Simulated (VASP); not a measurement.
# A VASP study of FeP (r2SCAN): structure first, properties next, part 2 of 7

Wanted: the relaxed cell of FeP and its properties. The start is a cell from a database of measured crystal structures.

VASP 6.6.1; r2SCAN, spin-polarised from a ferromagnetic start; plane waves and PAW (Fe, P).

Still holding for the runs below: The magnetic state follows from one typed start and may not be the lowest. Experiment finds antiferromagnetic order in this phase (below 120 K, arxiv:2003.10968), so this ferromagnetic run describes another state. The k-mesh is coarse for a metal.

So far, moment of the cell, from the last line of the log (μB): step 2 (full relaxation (r2SCAN)) 1.94.

## (3) Second relaxation

A relaxation keeps the plane waves of the cell it began with, so it is repeated from the new cell, on a basis made for it.

INCAR

```
SYSTEM = FeP
PREC = Accurate
ENCUT = 400
EDIFF = 1E-06
NELM = 100
ISMEAR = 0
SIGMA = 0.05
LREAL = .FALSE.
ALGO = Normal
METAGGA = R2SCAN
LASPH = .TRUE.
NBANDS = 45
ISPIN = 2
MAGMOM = 3 3 3 3 0 0 0 0
LMAXMIX = 4
LORBIT = 11
LWAVE = .FALSE.
LCHARG = .FALSE.
KPAR = 4
IBRION = 2
NSW = 60
ISIF = 3
EDIFFG = -0.01
```

POSCAR

```
FeP
1.0
    5.1333193509      0.0000000000      0.0000000000
    0.0000000000      3.0389749313      0.0000000000
    0.0000000000      0.0000000000      5.7100372204
Fe P
4 4
Direct
    0.0011990440      0.7500000000      0.2014574604
    0.9988009560      0.2500000000      0.7985425396
    0.4988009560      0.2500000000      0.7014574604
    0.5011990440      0.7500000000      0.2985425396
    0.8096038199      0.7500000000      0.5674199186
    0.1903961801      0.2500000000      0.4325800814
    0.6903961801      0.2500000000      0.0674199186
    0.3096038199      0.7500000000      0.9325800814
```

KPOINTS

```
Automatic mesh
0
Gamma
4 6 4
0 0 0
```

The projector-augmented-wave data sets are Fe and P (PBE family, release 64).

Started as:

```console
$ mpirun -np 4 vasp_std
```

What it wrote:

```text
[banner, memory and clock lines left out]
running    4 mpi-ranks, on    1 nodes
 distrk:  each k-point on    1 cores,    4 groups
 distr:  one band on    1 cores,    1 groups

 POSCAR found type information on POSCAR FeP
 POSCAR found :  2 types and       8 ions
 [... a notice as in an earlier step ...]

 LDA part: xc-table for (None), standard interpolation
 POSCAR, INCAR and KPOINTS ok, starting setup
 FFT: planning ... GRIDC
 FFT: planning ... GRID_SOFT
 FFT: planning ... GRID
 WAVECAR not read
 entering main loop
       N       E                     dE             d eps       ncg     rms          rms(c)
DAV:   1     0.346882896199E+03    0.34688E+03   -0.18243E+04  6480   0.111E+03
DAV:   2    -0.691704918843E+02   -0.41605E+03   -0.38615E+03  6540   0.302E+02
DAV:   3    -0.105984811033E+03   -0.36814E+02   -0.34275E+02  7423   0.104E+02
DAV:   4    -0.107564883977E+03   -0.15801E+01   -0.15600E+01  8380   0.210E+01
DAV:   5    -0.107614560641E+03   -0.49677E-01   -0.49625E-01  8255   0.341E+00    0.387E+01
DAV:   6    -0.106390944407E+03    0.12236E+01   -0.72924E+01  8415   0.117E+02    0.327E+01
DAV:   7    -0.956135044150E+02    0.10777E+02   -0.30862E+01  7580   0.856E+01    0.130E+01
DAV:   8    -0.965741587258E+02   -0.96065E+00   -0.35972E+00  8241   0.842E+00    0.630E+00
DAV:   9    -0.965947176225E+02   -0.20559E-01   -0.33049E-01  8764   0.693E+00    0.267E+00
DAV:  10    -0.966524213557E+02   -0.57704E-01   -0.11382E-01 10084   0.305E+00    0.174E+00
DAV:  11    -0.966790688359E+02   -0.26647E-01   -0.37213E-02  9742   0.223E+00    0.690E-01
DAV:  12    -0.966836152484E+02   -0.45464E-02   -0.11129E-02  8823   0.959E-01    0.362E-01
DAV:  13    -0.966849662020E+02   -0.13510E-02   -0.16907E-03  8798   0.307E-01    0.179E-01
DAV:  14    -0.966851851497E+02   -0.21895E-03   -0.30782E-04  7683   0.155E-01    0.766E-02
DAV:  15    -0.966852441104E+02   -0.58961E-04   -0.93112E-05  9049   0.706E-02    0.301E-02
DAV:  16    -0.966852505114E+02   -0.64010E-05   -0.21670E-05  8783   0.399E-02    0.973E-03
DAV:  17    -0.966852529097E+02   -0.23983E-05   -0.54224E-06  6817   0.161E-02    0.549E-03
DAV:  18    -0.966852532241E+02   -0.31441E-06   -0.74404E-07  3750   0.814E-03
   1 F= -.96685253E+02 E0= -.96684577E+02  d E =-.966853E+02  mag=     1.9406
 curvature:   0.00 expect dE= 0.000E+00 dE for cont linesearch  0.000E+00
 trial: gam= 0.00000 g(F)=  0.800E-05 g(S)=  0.137E-04 ort = 0.000E+00 (trialstep = 0.100E+01)
 search vector abs. value=  0.217E-04
 reached required accuracy - stopping structural energy minimisation
```

It took 78 s on 4 MPI ranks of Intel Xeon 6975P-C (Granite Rapids), shared host; peak memory 1.1 GiB; 4.6 min of CPU time.

From OUTCAR (step 3):

```text
  LATTYP: Found a simple orthorhombic cell.
 ALAT       =     3.0389749313
 B/A-ratio  =     1.6891614663
 C/A-ratio  =     1.8789352823

 Found     36 irreducible k-points:

   ENCUT  =  400.0 eV  29.40 Ry    5.42 a.u.   8.37  4.96  9.31*2*pi/ulx,y,z

   NELECT =      52.0000    total number of electrons

 E-fermi :   9.7723

 spin component 1
 k-point     1 :       0.0000    0.0000    0.0000
  band No.  band energies     occupation
    ...
     23       8.6761      1.00000
     24       8.7292      1.00000
     25       8.7592      1.00000
     26       9.0763      1.00000
     27       9.0924      1.00000
     28       9.9295      0.00000
     29      11.1643      0.00000
     30      11.4279      0.00000
     31      12.9528      0.00000
     32      13.0850      0.00000
    ...

 k-point     2 :       0.2500    0.0000    0.0000
  band No.  band energies     occupation
    ...
     22       8.3791      1.00000
     23       8.4900      1.00000
     24       8.7792      1.00000
     25       9.0096      1.00000
     26       9.0480      1.00000
     27       9.9138      0.00003
     28      10.0415      0.00000
     29      11.7118      0.00000
     30      11.8975      0.00000
     31      11.9624      0.00000
    ...

 k-point     3 :       0.5000    0.0000    0.0000
  band No.  band energies     occupation
    ...
     22       8.1088      1.00000
     23       8.7683      1.00000
     24       8.7683      1.00000
     25       8.8982      1.00000
     26       8.8982      1.00000
     27      10.5524      0.00000
     28      10.5524      0.00000
     29      11.4717      0.00000
     30      11.4717      0.00000
     31      12.5786      0.00000
    ...

 k-point     4 :       0.0000    0.1667    0.0000
  band No.  band energies     occupation
    ...
     23       8.5893      1.00000
     24       8.7691      1.00000
     25       8.8972      1.00000
     26       8.9102      1.00000
     27       9.0681      1.00000
     28      10.0523      0.00000
     29      11.0705      0.00000
     30      11.6143      0.00000
     31      11.6420      0.00000
     32      11.8546      0.00000
    ...

  Total       -0.0349675     -0.0142069     -0.0290826      0.0000000      0.0000000      0.0000000
  in kB       -0.6289415     -0.2555327     -0.5230939      0.0000000      0.0000000      0.0000000
  external PRESSURE =      -0.4691894 kB  Pullay stress =       0.0000000 kB

  energy-cutoff  :      400.00
  volume of cell :       89.08
      direct lattice vectors                 reciprocal lattice vectors
     5.133319351  0.000000000  0.000000000     0.194805725  0.000000000  0.000000000
     0.000000000  3.038974931  0.000000000     0.000000000  0.329058325  0.000000000
     0.000000000  0.000000000  5.710037220     0.000000000  0.000000000  0.175130207

 POSITION                                       TOTAL-FORCE (eV/Angst)
 -----------------------------------------------------------------------------------
      0.00616      2.27923      1.15033         0.003617     -0.000000     -0.004139
      5.12716      0.75974      4.55971        -0.003617     -0.000000      0.004139
      2.56050      0.75974      4.00535        -0.003617      0.000000     -0.004139
      2.57281      2.27923      1.70469         0.003617     -0.000000      0.004139
      4.15595      2.27923      3.23999         0.003281      0.000000      0.000695
      0.97736      0.75974      2.47005        -0.003281      0.000000     -0.000695
      3.54402      0.75974      0.38497        -0.003281      0.000000      0.000695
      1.58930      2.27923      5.32507         0.003281      0.000000     -0.000695
 -----------------------------------------------------------------------------------
    total drift:                                0.000000     -0.000000     -0.000000

  FREE ENERGIE OF THE ION-ELECTRON SYSTEM (eV)
  ---------------------------------------------------
  free  energy   TOTEN  =       -96.6852532241 eV

  energy  without entropy=      -96.6838998094  energy(sigma->0) =      -96.68457652

 total charge
# of ion       s       p       d       tot
------------------------------------------
    1        0.455   0.703   6.602   7.760
    2        0.455   0.703   6.602   7.760
    3        0.455   0.703   6.602   7.760
    4        0.455   0.703   6.602   7.760
    5        1.009   1.463   0.000   2.473
    6        1.009   1.463   0.000   2.473
    7        1.009   1.463   0.000   2.473
    8        1.009   1.463   0.000   2.473
--------------------------------------------------
tot          5.857   8.664  26.410  40.931

 magnetization (x)
# of ion       s       p       d       tot
------------------------------------------
    1        0.006  -0.001   0.540   0.545
    2        0.006  -0.001   0.540   0.545
    3        0.006  -0.001   0.540   0.545
    4        0.006  -0.001   0.540   0.545
    5       -0.003  -0.020   0.000  -0.023
    6       -0.003  -0.020   0.000  -0.023
    7       -0.003  -0.020   0.000  -0.023
    8       -0.003  -0.020   0.000  -0.023
--------------------------------------------------
tot          0.014  -0.086   2.159   2.086

[... 6 parts as in an earlier step ...]

[... 10 further parts left out ...]
```

Little changed from the start: no atom moved by 0.005 Å and no cell edge by 0.1 %.

This step gave:

| Property | Result |
| --- | --- |
| free energy (TOTEN) | -96.6853 eV |
| energy at zero smearing | -96.6846 eV |
| pressure | -0.04692 GPa |
| SCF cycles over all ionic steps | 18 |

It ends with a largest force of 0.005 eV/Å and a pressure of -0.05 GPa. The volume moved by under 0.01 %: the run met its threshold at the first step.

## (4) Single point with fields (r2SCAN)

A single point on the relaxed cell gives a clean self-consistent state, with density, ELF and potential written out.

Changes to INCAR since step 3:

```diff
@@ -17,7 +17,5 @@
 LWAVE = .FALSE.
-LCHARG = .FALSE.
-KPAR = 4
-IBRION = 2
-NSW = 60
-ISIF = 3
-EDIFFG = -0.01
+LCHARG = .TRUE.
+ISIF = 2
+LELF = .TRUE.
+LVHAR = .TRUE.
```

POSCAR is that of step 3.

KPOINTS is that of step 3.

Started as:

```console
$ mpirun -np 4 vasp_std
```

What it wrote:

```text
[banner, memory and clock lines left out]
running    4 mpi-ranks, on    1 nodes
 distrk:  each k-point on    4 cores,    1 groups
 distr:  one band on    1 cores,    4 groups

 POSCAR found type information on POSCAR FeP
 POSCAR found :  2 types and       8 ions
 [... a notice as in an earlier step ...]

 LDA part: xc-table for (None), standard interpolation
|                                                                             |
|           W    W    AA    RRRRR   N    N  II  N    N   GGGG   !!!           |
|           W    W   A  A   R    R  NN   N  II  NN   N  G    G  !!!           |
|           W    W  A    A  R    R  N N  N  II  N N  N  G       !!!           |
|           W WW W  AAAAAA  RRRRR   N  N N  II  N  N N  G  GGG   !            |
|           WW  WW  A    A  R   R   N   NN  II  N   NN  G    G                |
|           W    W  A    A  R    R  N    N  II  N    N   GGGG   !!!           |
|                                                                             |
|     The number of bands has been changed from the values supplied in        |
|     The orbitals not found in the WAVECAR file will be initialized with     |
|     random numbers, which is usually adequate. For correlated               |
|     calculations, however, you should redo the groundstate calculation.     |
|     I found NBANDS = 45. Now, NBANDS = 48.                                  |
|                                                                             |

 POSCAR, INCAR and KPOINTS ok, starting setup
 FFT: planning ... GRIDC
 FFT: planning ... GRID_SOFT
 FFT: planning ... GRID
 WAVECAR not read
 entering main loop
       N       E                     dE             d eps       ncg     rms          rms(c)
DAV:   1     0.344131802564E+03    0.34413E+03   -0.17952E+04  6912   0.104E+03
DAV:   2    -0.689462189705E+02   -0.41308E+03   -0.37975E+03  7048   0.287E+02
DAV:   3    -0.106154963406E+03   -0.37209E+02   -0.34542E+02  7944   0.987E+01
DAV:   4    -0.107572205535E+03   -0.14172E+01   -0.14022E+01  8640   0.193E+01
DAV:   5    -0.107615045472E+03   -0.42840E-01   -0.42812E-01  8592   0.300E+00    0.387E+01
DAV:   6    -0.106427902915E+03    0.11871E+01   -0.61761E+01  8824   0.110E+02    0.327E+01
DAV:   7    -0.956765445432E+02    0.10751E+02   -0.27599E+01  8184   0.803E+01    0.129E+01
DAV:   8    -0.965585388941E+02   -0.88199E+00   -0.28026E+00  8904   0.743E+00    0.621E+00
DAV:   9    -0.965951113818E+02   -0.36572E-01   -0.26876E-01  9336   0.615E+00    0.265E+00
DAV:  10    -0.966540739111E+02   -0.58963E-01   -0.10842E-01 10744   0.287E+00    0.169E+00
DAV:  11    -0.966793899820E+02   -0.25316E-01   -0.32586E-02 10512   0.201E+00    0.653E-01
DAV:  12    -0.966838078682E+02   -0.44179E-02   -0.99940E-03  9504   0.833E-01    0.333E-01
DAV:  13    -0.966850200496E+02   -0.12122E-02   -0.15404E-03  9232   0.278E-01    0.176E-01
DAV:  14    -0.966851944279E+02   -0.17438E-03   -0.26115E-04  8512   0.136E-01    0.714E-02
DAV:  15    -0.966852456270E+02   -0.51199E-04   -0.82282E-05  9800   0.649E-02    0.268E-02
DAV:  16    -0.966852511715E+02   -0.55445E-05   -0.17712E-05  9472   0.342E-02    0.876E-03
DAV:  17    -0.966852530726E+02   -0.19010E-05   -0.41177E-06  7416   0.138E-02    0.491E-03
DAV:  18    -0.966852532830E+02   -0.21046E-06   -0.59028E-07  4344   0.704E-03
   1 F= -.96685253E+02 E0= -.96684577E+02  d E =-.135353E-02  mag=     1.9406
```

It took 86 s on 4 MPI ranks; peak memory 0.66 GiB.

From OUTCAR (step 4):

```text
 Found     36 irreducible k-points:

   k-points           NKPTS =     36   k-points in BZ     NKDIM =     36   number of bands    NBANDS=     48

   NELECT =      52.0000    total number of electrons

 E-fermi :   9.7723

 spin component 1
 k-point     1 :       0.0000    0.0000    0.0000
  band No.  band energies     occupation
    ...
     23       8.6761      1.00000
     24       8.7291      1.00000
     25       8.7592      1.00000
     26       9.0763      1.00000
     27       9.0924      1.00000
     28       9.9295      0.00000
     29      11.1643      0.00000
     30      11.4279      0.00000
     31      12.9528      0.00000
     32      13.0850      0.00000
    ...

 k-point     2 :       0.2500    0.0000    0.0000
  band No.  band energies     occupation
    ...
     22       8.3791      1.00000
     23       8.4899      1.00000
     24       8.7792      1.00000
     25       9.0096      1.00000
     26       9.0480      1.00000
     27       9.9138      0.00003
     28      10.0414      0.00000
     29      11.7118      0.00000
     30      11.8974      0.00000
     31      11.9624      0.00000
    ...

 k-point     4 :       0.0000    0.1667    0.0000
  band No.  band energies     occupation
    ...
     23       8.5893      1.00000
     24       8.7691      1.00000
     25       8.8972      1.00000
     26       8.9102      1.00000
     27       9.0682      1.00000
     28      10.0523      0.00000
     29      11.0705      0.00000
     30      11.6143      0.00000
     31      11.6420      0.00000
     32      11.8546      0.00000
    ...

 k-point     5 :       0.2500    0.1667    0.0000
  band No.  band energies     occupation
    ...
     23       8.4351      1.00000
     24       8.7627      1.00000
     25       9.0287      1.00000
     26       9.1224      1.00000
     27       9.3911      1.00000
     28      10.1670      0.00000
     29      11.1030      0.00000
     30      11.8423      0.00000
     31      12.0700      0.00000
     32      12.2703      0.00000
    ...

  Total       -0.0353673     -0.0146535     -0.0296960     -0.0000000      0.0000000      0.0000000
  in kB       -0.6361331     -0.2635651     -0.5341273     -0.0000000      0.0000000      0.0000000
  external PRESSURE =      -0.4779418 kB  Pullay stress =       0.0000000 kB

 POSITION                                       TOTAL-FORCE (eV/Angst)
 -----------------------------------------------------------------------------------
      0.00616      2.27923      1.15033         0.003631      0.000000     -0.004121
      5.12716      0.75974      4.55971        -0.003631     -0.000000      0.004121
      2.56050      0.75974      4.00535        -0.003631      0.000000     -0.004121
      2.57281      2.27923      1.70469         0.003631     -0.000000      0.004121
      4.15595      2.27923      3.23999         0.003281     -0.000000      0.000692
      0.97736      0.75974      2.47005        -0.003281     -0.000000     -0.000692
      3.54402      0.75974      0.38497        -0.003281     -0.000000      0.000692
      1.58930      2.27923      5.32507         0.003281     -0.000000     -0.000692
 -----------------------------------------------------------------------------------
    total drift:                                0.000000     -0.000000     -0.000000

  FREE ENERGIE OF THE ION-ELECTRON SYSTEM (eV)
  ---------------------------------------------------
  free  energy   TOTEN  =       -96.6852532830 eV

  energy  without entropy=      -96.6838997498  energy(sigma->0) =      -96.68457652

[... 16 parts as in an earlier step ...]

[... 3 further parts left out ...]
```

With spin, VASP writes an ELF for each channel.

Numbers from this step:

```yaml
scf_cycles: 18
bands: 48
pressure: -0.04779 GPa
```

Valence electrons inside each PAW sphere by angular momentum. Sphere charges, by row:

```
atom  s (e)  p (e)  d (e)  tot (e)
 Fe1  0.455  0.703  6.602     7.76
 Fe2  0.455  0.703  6.602     7.76
 Fe3  0.455  0.703  6.602     7.76
 Fe4  0.455  0.703  6.602     7.76
  P5  1.009  1.463      0    2.473
  P6  1.009  1.463      0    2.473
  P7  1.009  1.463      0    2.473
  P8  1.009  1.463      0    2.473
```

Spin density in the ac plane at fractional y = 0.250, with atoms of Fe and P within 0.2 Å of it.

Ten even steps from '_' (-0.02 e/Å³) to '@' (0.72 e/Å³), each cell a mean:
```
..__________________________
++--______________________::
@@==..______::::________::**
##::______::**##::______::**
::________::**@@==..______::
____________::==--__________
______________..____________
____________________________
____________________________
____________________________
____________________________
____________________________
____________________________
____________________________
____________________________
```
Columns run along a (5.1 Å), rows up along c (5.7 Å). Atoms in or near the plane, at fractional coordinates: Fe at (0.00, 0.80), Fe at (0.50, 0.70), P at (0.19, 0.43), P at (0.69, 0.07).

Electrostatic potential energy in the ac plane at fractional y = 0.250, with atoms of Fe and P within 0.2 Å of it. With pseudopotentials it is smooth inside the atoms' cores, unlike the true potential.

Values in eV, 15 rows by 14 columns, each cell a mean:
```
-11  -6  -1   0   0   0   0  -4 -17 -36 -34 -15  -7 -10
-23 -17  -8  -1   0  -1  -4  -6  -6  -6  -5  -6 -14 -21
-30 -23 -12  -2  -2  -9 -16 -18 -13  -5  -2  -6 -18 -28
-28 -21 -11  -2  -5 -16 -26 -28 -22 -11  -2  -5 -16 -25
-17 -13  -5  -2  -6 -18 -27 -30 -23 -12  -2  -2  -8 -16
 -6  -6  -6  -5  -6 -13 -21 -22 -17  -7  -1   0  -2  -4
 -5 -19 -38 -36 -16  -8 -10 -10  -6  -1   0   0   0  -1
-11 -52 -77 -75 -44  -9  -2  -1   1   2   2   1   1  -1
-13 -61 -81 -81 -53 -10   0   2   2   2   2   2   1  -1
 -7 -35 -63 -61 -31  -6   0   1   2   2   2   2   2   0
 -1  -7 -16 -16  -7  -1   1   1   0  -1  -1   0   1   1
  1   0  -1  -1   0   1   1  -1  -7 -16 -16  -7  -1   1
  1   2   2   2   2   2   0  -7 -35 -64 -62 -31  -6   0
  2   2   2   2   2   1  -1 -14 -62 -81 -81 -54 -10   0
  0   1   2   2   1   1  -1 -11 -52 -79 -77 -45  -9  -2
```
Columns run along a (5.1 Å; values clipped at the 3rd and 97th percentile), rows up along c (5.7 Å). Atoms in or near the plane, at fractional coordinates: Fe at (0.00, 0.80), Fe at (0.50, 0.70), P at (0.19, 0.43), P at (0.69, 0.07).

ELF of up spins in the ac plane at fractional y = 0.250, with atoms of Fe and P within 0.2 Å of it. It is the smooth field of the valence electrons, not physical close to the nuclei.

Ten even steps from '_' (0.00) to '@' (0.79), each cell a mean:
```
::::::::::::--##@@@@@@@@++::
__..::----::::==**%%%%**::__
____..----::::..::--==--____
____..--::..______..--::..__
..::--==--..______..----::::
==**%%%%**::____..::----::--
##@@@@@@@@**::::::::::::::--
####++**@@%%==::::::......--
##**----%%%%++::....______--
##%%##**####==::::....__..--
**%%%%##**==::--==++==::::::
--==++==::::::**%%%%##**==::
::::....__..--##%%##**####==
::....______--##**----%%%%++
::::::......--**##++**@@%%++
```
Columns run along a (5.1 Å), rows up along c (5.7 Å). Atoms in or near the plane, at fractional coordinates: Fe at (0.00, 0.80), Fe at (0.50, 0.70), P at (0.19, 0.43), P at (0.69, 0.07).

In this run the pressure is -0.05 GPa, small enough to go on.

(Continued in part 3 of 7.)

[Lines on the potential files, build, host, timing and source positions are cut from VASP's logs without a mark.]

[Logs are printed without paths, hosts, clocks, repeated set-up lines and the standing remarks that a program may print on its own settings, such as how far it seeks lower states.]

[Hosts, paths, dates, database ids (printed as entryN), source tags and the programs' standing remarks are cut or masked in the printed files.]

[A measured line is paired with the nearest computed mode of its activity, which favours agreement.]

[In band tables of VASP the shares of atoms and orbitals are scaled to a sum of 1 inside the atoms' spheres.]
